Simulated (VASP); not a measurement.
## Nd2Si3 under changes of volume

One of the cells (24.033 Å³/atom); the others are scaled copies at fixed shape and fractional positions:

```
CELL_PARAMETERS angstrom
4.08688 0.00000 0.00000
-2.04344 3.53934 0.00000
0.00000 0.00000 8.30725
ATOMIC_POSITIONS crystal
Nd 0.00000 0.00000 0.75353
Nd 0.00000 0.00000 0.24647
Si 0.66667 0.33333 0.50000
Si 0.66667 0.33333 0.00000
Si 0.33333 0.66667 0.50000
```

The cell comes from a database or a generator and needn't be the stable form of this composition.

- Program: VASP 6.6.1
- Functional: PBE
- Potentials or basis: VASP PAW PBE potentials, release 64 (Nd, Si)
- Cutoff: 520 eV
- k mesh: 8 × 8 × 4
- Occupations: fermi-dirac, width 0.05 eV
- Spin: collinear spin, ferromagnetic start
- Starting moments: [3.0, 3.0, 0.0, 0.0, 0.0] μB

| volume (Å³/atom) | energy over the lowest point (meV/atom) | pressure (GPa) | moment (μB per cell) | largest force (eV/Å) |
| --- | --- | --- | --- | --- |
| 22.148 | 11.86 | 3.6 | 6.69 | 0.225 |
| 22.619 | 3.68 | 2.0 | 6.72 | 0.193 |
| 23.090 | 0.00 | 0.5 | 6.76 | 0.166 |
| 24.033 | ? | ? | ? | ? |
| 24.504 | 11.40 | -2.9 | 6.85 | 0.101 |
| 24.975 | 21.38 | -3.8 | 6.88 | 0.083 |

Question: What does the run at 24.033 Å³/atom give?

Answer: Energy over the lowest point 4.27 meV/atom; pressure -1.9 GPa; moment 6.82 μB per cell; largest force 0.120 eV/Å.

Worked out: A Birch-Murnaghan fit of order 3 (a polynomial in V^(-2/3)) to the other rows has its minimum at 23.28 Å³/atom with B0 = V·E''(V) = 64 GPa and B' = 4.6 at fixed shape and positions, which overstates the stiffness. It gives 4.27 meV/atom at 24.033 Å³/atom, against the run's 4.27, and -dE/dV = -1.9 GPa, against -1.9. 

Energies are extrapolated to zero smearing.

Caveats: the magnetic or orbital state may not be the lowest; without U or exact exchange the f levels are misplaced, which can shift volumes.

Timing: 6 timed runs behind this (PBE equation of state; inputs of 5 atoms) took 8.6 to 11 min of wall time each (median 9.6 min), on one MPI rank of Intel Xeon Platinum 8259CL (Skylake/Cascade Lake). Launch command: `mpirun -np 1 vasp_std > vasp.out`. The hosts were shared with other jobs.
